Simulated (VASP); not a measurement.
# Ta27SiN27 (a cell with a defect) in VASP: a series of runs, part 2 of 2

VASP 6.6.1.

### 3 Single point, PBEsol

Contents of INCAR:

```
SYSTEM = Ta27SiN27
PREC = Accurate
ENCUT = 520
EDIFF = 1E-7
ISMEAR = 1
SIGMA = 0.1
LREAL = Auto
LASPH = .True.
NELM = 80
ALGO = Normal
ISIF = 2
LWAVE = .False.
LCHARG = .False.
GGA = PS
NBANDS = 251
LUSENCCL = .False.
```

Contents of KPOINTS:

```
regular mesh
0
Gamma
  2 2 2
  0 0 0
```

Contents of POSCAR:

```
Ta27SiN27
1.0
    7.7675072900      4.4845723700      0.0000000000
   -7.7675072400      4.4845724600      0.0000000000
    0.0000000000      0.0000000000      8.6876379800
Ta N Si
27 27 1
Direct
    0.0161242571     -0.0189234088     -0.0410735347
    0.3350734061      0.6647403041     -0.0018309925
    0.6636793763      0.3354731850     -0.0017035701
    0.0026353883      0.6677074430      0.1664619317
    0.3321721384      0.3318392152      0.1663365812
    0.6509836971      0.0051899035      0.1663986233
   -0.0065363660      0.3536006655      0.1663373869
    0.3331880268     -0.0033463210      0.1664608957
    0.6676405062      0.6679793580      0.1664047240
    0.0166084720     -0.0197931676      0.3759048210
    0.3350459002      0.6647281184      0.3347953732
    0.6636520034      0.3354724616      0.3346409009
    0.0021254080      0.6595621947      0.5026172833
    0.3321496416      0.3309267289      0.4989241046
    0.6711493214     -0.0001736404      0.5003218378
   -0.0006671425      0.3285131107      0.5004555910
    0.3401261006     -0.0028562618      0.5023490861
    0.6681460205      0.6668412304      0.4991594965
    0.0043383800     -0.0048824675      0.6670351611
    0.3364238690      0.6632288449      0.6664988819
    0.6660662871      0.3329192572      0.6664943928
    0.0020586151      0.6598542041      0.8304938600
    0.3323773354      0.3311465694      0.8338229582
    0.6710871820     -0.0002035945      0.8327081557
   -0.0005772173      0.3286220896      0.8325464317
    0.3398991744     -0.0027622356      0.8307571076
    0.6680420284      0.6666876729      0.8336269325
    0.1432021133      0.8568015778     -0.0047527303
    0.4654131339      0.5332974637      0.0007646497
    0.7930006886      0.2064569211     -0.0039606853
    0.0730584139      0.5354856627     -0.0059082803
    0.4014303933      0.1987414313     -0.0007807646
    0.7446428907      0.8744849374      0.0021101248
    0.1222030704      0.2531551217      0.0040852301
    0.4652683349      0.9265769520     -0.0046417680
    0.8003832042      0.5977132984     -0.0007740884
    0.1435658861      0.8563885249      0.3378516700
    0.4653376606      0.5332360232      0.3321189265
    0.7929615670      0.2064650476      0.3369719142
    0.0730023608      0.5352377849      0.3388208633
    0.4013966458      0.1986480765      0.3336502979
    0.7452596118      0.8751599783      0.3305344913
    0.1212085895      0.2521808531      0.3283017785
    0.4654528006      0.9266107902      0.3375665522
    0.8004517034      0.5977021068      0.3336851750
    0.1381013278      0.8615734577      0.6666923752
    0.4670611186      0.5320785055      0.6663485533
    0.7979493805      0.2016821590      0.6665007236
    0.0732183512      0.5300815242      0.6665717440
    0.4045436981      0.1999919763      0.6664333865
    0.7396807187      0.8677775465      0.6665708232
    0.1315893777      0.2599696901      0.6665528667
    0.4698272515      0.9264396387      0.6665764634
    0.7993402175      0.5944120583      0.6664560624
   -0.0544254590      0.0708649292      0.1682932695
```

Potentials or basis: VASP PAW PBE potentials, release 64 (Ta_pv, N, Si).

Run with:

```console
cat potpaw_PBE.64/Ta_pv/POTCAR potpaw_PBE.64/N/POTCAR potpaw_PBE.64/Si/POTCAR > POTCAR
mpirun -np 1 vasp_std > vasp.out
```

OUTCAR:

```text
SYSTEM = Ta27SiN27
   PREC = Accurate
   ENCUT = 520
   EDIFF = 1E-7
   ISMEAR = 1
   LREAL = Auto
   LASPH = .True.
   NELM = 80
   ISIF = 2
   GGA = PS

 ion  position               nearest neighbor table
   1  0.016  0.981  0.959-  28 1.98  33 2.16  34 2.17  55 2.21  19 2.54  22 3.03  26 3.05  27 3.17
                            23 3.19   4 3.29   8 3.31  24 3.37  25 3.38   9 3.48   5 3.50
   2  0.335  0.665  0.998-  29 2.03  35 2.03  31 2.04  20 2.88  11 2.92   7 3.28   6 3.29  26 3.30
                            27 3.30  22 3.30  23 3.30   9 3.31   5 3.31   8 3.32   4 3.33  24 3.34
   3  0.664  0.335  0.998-  30 2.01  36 2.04  32 2.04  21 2.88  12 2.92   7 3.23   6 3.25  27 3.28
[... 2232 lines left out ...]
  in kB      118.5427129     43.2411440    103.0401074     -4.3823322     -0.1704097      0.5854662
  external PRESSURE =      88.2746548 kB  Pullay stress =       0.0000000 kB

 VOLUME and BASIS-vectors are now :
 -----------------------------------------------------------------------------
  energy-cutoff  :      520.00
  volume of cell :      605.25
      direct lattice vectors                 reciprocal lattice vectors
     7.767507290  4.484572370  0.000000000     0.064370716  0.111493349 -0.000000000
    -7.767507240  4.484572460  0.000000000    -0.064370715  0.111493350  0.000000000
     0.000000000  0.000000000  8.687637980     0.000000000 -0.000000000  0.115106085

 POSITION                                       TOTAL-FORCE (eV/Angst)
 -----------------------------------------------------------------------------------
     -7.49527      4.47202      8.33081        -0.032568     -0.074358     -0.038390
     -2.56069      4.48374      8.67173        -0.003887      0.000747     -0.004284
      2.54934      4.48077      8.67284        -0.012431      0.004200      0.003410
     -5.16595      3.00620      1.44616        -0.007131      0.010753      0.001399
      0.00259      2.97781      1.44507         0.017442      0.051118      0.002885
      5.01621      2.94266      1.44561         0.062230      0.025777      0.001096
[... 47 lines left out ...]
      1.59178      6.25038      5.78993        -0.014785      0.001162      0.000237
      6.79431      4.55830      1.46207         0.059919      0.249452     -0.018072
 -----------------------------------------------------------------------------------
    total drift:                               -0.001274      0.004059     -0.013015

  FREE ENERGIE OF THE ION-ELECTRON SYSTEM (eV)
  ---------------------------------------------------
  free  energy   TOTEN  =      -639.2989664607 eV

  energy  without entropy=     -639.2966854107  energy(sigma->0) =     -639.29820611
```

OSZICAR:

```text
N       E                     dE             d eps       ncg     rms          rms(c)
DAV:   1     0.481448767748E+04    0.48145E+04   -0.23663E+05  4016   0.184E+03
DAV:   2    -0.214691808684E+03   -0.50292E+04   -0.48842E+04  4344   0.558E+02
DAV:   3    -0.701902387988E+03   -0.48721E+03   -0.47648E+03  4768   0.154E+02
DAV:   4    -0.719420563119E+03   -0.17518E+02   -0.17256E+02  4616   0.279E+01
DAV:   5    -0.720050932698E+03   -0.63037E+00   -0.62616E+00  4824   0.446E+00    0.137E+02
DAV:   6    -0.641953441382E+03    0.78097E+02   -0.50782E+02  5024   0.436E+01    0.612E+01
DAV:   7    -0.639897787140E+03    0.20557E+01   -0.29132E+01  4728   0.114E+01    0.282E+01
DAV:   8    -0.639464510862E+03    0.43328E+00   -0.41377E+00  4744   0.578E+00    0.302E+00
DAV:   9    -0.639305959351E+03    0.15855E+00   -0.76461E-01  4728   0.226E+00    0.134E+00
DAV:  10    -0.639301214340E+03    0.47450E-02   -0.18408E-01  4864   0.789E-01    0.613E-01
DAV:  11    -0.639298999648E+03    0.22147E-02   -0.22659E-02  4920   0.396E-01    0.265E-01
DAV:  12    -0.639298986403E+03    0.13245E-04   -0.25661E-03  4976   0.150E-01    0.917E-02
DAV:  13    -0.639298982191E+03    0.42119E-05   -0.48519E-04  4984   0.601E-02    0.401E-02
DAV:  14    -0.639298972706E+03    0.94850E-05   -0.11553E-04  4680   0.253E-02    0.197E-02
DAV:  15    -0.639298967617E+03    0.50886E-05   -0.20509E-05  4728   0.130E-02    0.941E-03
DAV:  16    -0.639298966771E+03    0.84618E-06   -0.53692E-06  4440   0.581E-03    0.386E-03
DAV:  17    -0.639298966486E+03    0.28489E-06   -0.84840E-07  4192   0.237E-03    0.165E-03
DAV:  18    -0.639298966461E+03    0.25508E-07   -0.29745E-07  3456   0.117E-03
   1 F= -.63929897E+03 E0= -.63929821E+03  d E =-.228105E-02
```

stdout:

```text
Offloading initialized ...    1 GPUs detected
 POSCAR found type information on POSCAR TaN Si
 POSCAR found :  3 types and      55 ions
 scaLAPACK will be used selectively (only on CPU)
 -----------------------------------------------------------------------------
|                                                                             |
|                                                                             |
|     You enforced a specific xc type in the INCAR file but a different       |
|     I HOPE YOU KNOW WHAT YOU ARE DOING!                                     |
|                                                                             |
 -----------------------------------------------------------------------------

 LDA part: xc-table for (Slater+PW92), standard interpolation
 POSCAR, INCAR and KPOINTS ok, starting setup
 FFT: planning ... GRIDC
 FFT: planning ... GRID_SOFT
 FFT: planning ... GRID
 WAVECAR not read
 entering main loop
```

It took 7.8 min on 1 × NVIDIA H100 80GB with 1 thread of AMD EPYC 7R13 (Zen 3), shared host; peak memory 2.1 GiB.

Results:

- Free energy: -639.2990 eV
- Pressure: 8.8 GPa
- Largest force: 0.257 eV/Å
- Band gap on the k mesh: zero (bands 218 and 219 overlap by 0.07 eV)

Forces on the atoms (eV/Å):
```
Ta  -0.033 -0.074 -0.038
Ta  -0.004  0.001 -0.004
Ta  -0.012  0.004  0.003
Ta  -0.007  0.011  0.001
Ta   0.017  0.051  0.003
Ta   0.062  0.026  0.001
Ta  -0.018 -0.004  0.003
Ta  -0.005  0.008  0.002
Ta  -0.006  0.015  0.003
Ta  -0.040 -0.074  0.027
Ta  -0.005  0.001  0.006
Ta  -0.013  0.004 -0.003
Ta  -0.008 -0.010  0.000
Ta  -0.001 -0.015 -0.006
Ta  -0.005 -0.010 -0.004
Ta   0.007 -0.007 -0.003
Ta  -0.010  0.003 -0.007
Ta  -0.008 -0.018  0.002
Ta  -0.008 -0.023  0.005
Ta  -0.009 -0.004  0.000
Ta   0.003 -0.004  0.002
Ta  -0.007 -0.011 -0.004
Ta   0.001 -0.012  0.005
Ta  -0.005 -0.010  0.000
Ta   0.005 -0.009 -0.002
Ta  -0.008  0.005  0.003
Ta  -0.006 -0.021 -0.001
N    0.020  0.003  0.015
N    0.005  0.003 -0.011
N    0.026  0.004  0.001
N   -0.008  0.011 -0.017
N    0.006  0.003  0.003
N   -0.018 -0.003  0.019
N    0.014 -0.023  0.004
N   -0.002  0.000  0.014
N   -0.009  0.013 -0.003
N    0.019  0.004 -0.012
N    0.005  0.003  0.010
N    0.027  0.003 -0.002
N   -0.009  0.012  0.017
N    0.006  0.003 -0.001
N   -0.013 -0.009 -0.009
N    0.018 -0.014  0.009
N   -0.003 -0.001 -0.014
N   -0.009  0.013  0.004
N   -0.008 -0.005 -0.002
N    0.009 -0.019  0.000
N    0.001 -0.008  0.000
N    0.010 -0.008  0.000
N   -0.009 -0.010  0.000
N   -0.010 -0.022 -0.001
N    0.012 -0.020 -0.001
N   -0.004 -0.007  0.000
N   -0.015  0.001  0.000
Si   0.060  0.249 -0.018
```

Stress tensor (GPa, compression positive):
```
11.85 -0.44  0.06
-0.44  4.32 -0.02
 0.06 -0.02 10.30
```

Caveat: the k points lie up to 0.40 Å⁻¹ apart; the PAW data sets were made with another functional, which shifts forces and pressure a little; spin-orbit coupling is left out, which moves the levels of the heavy elements.
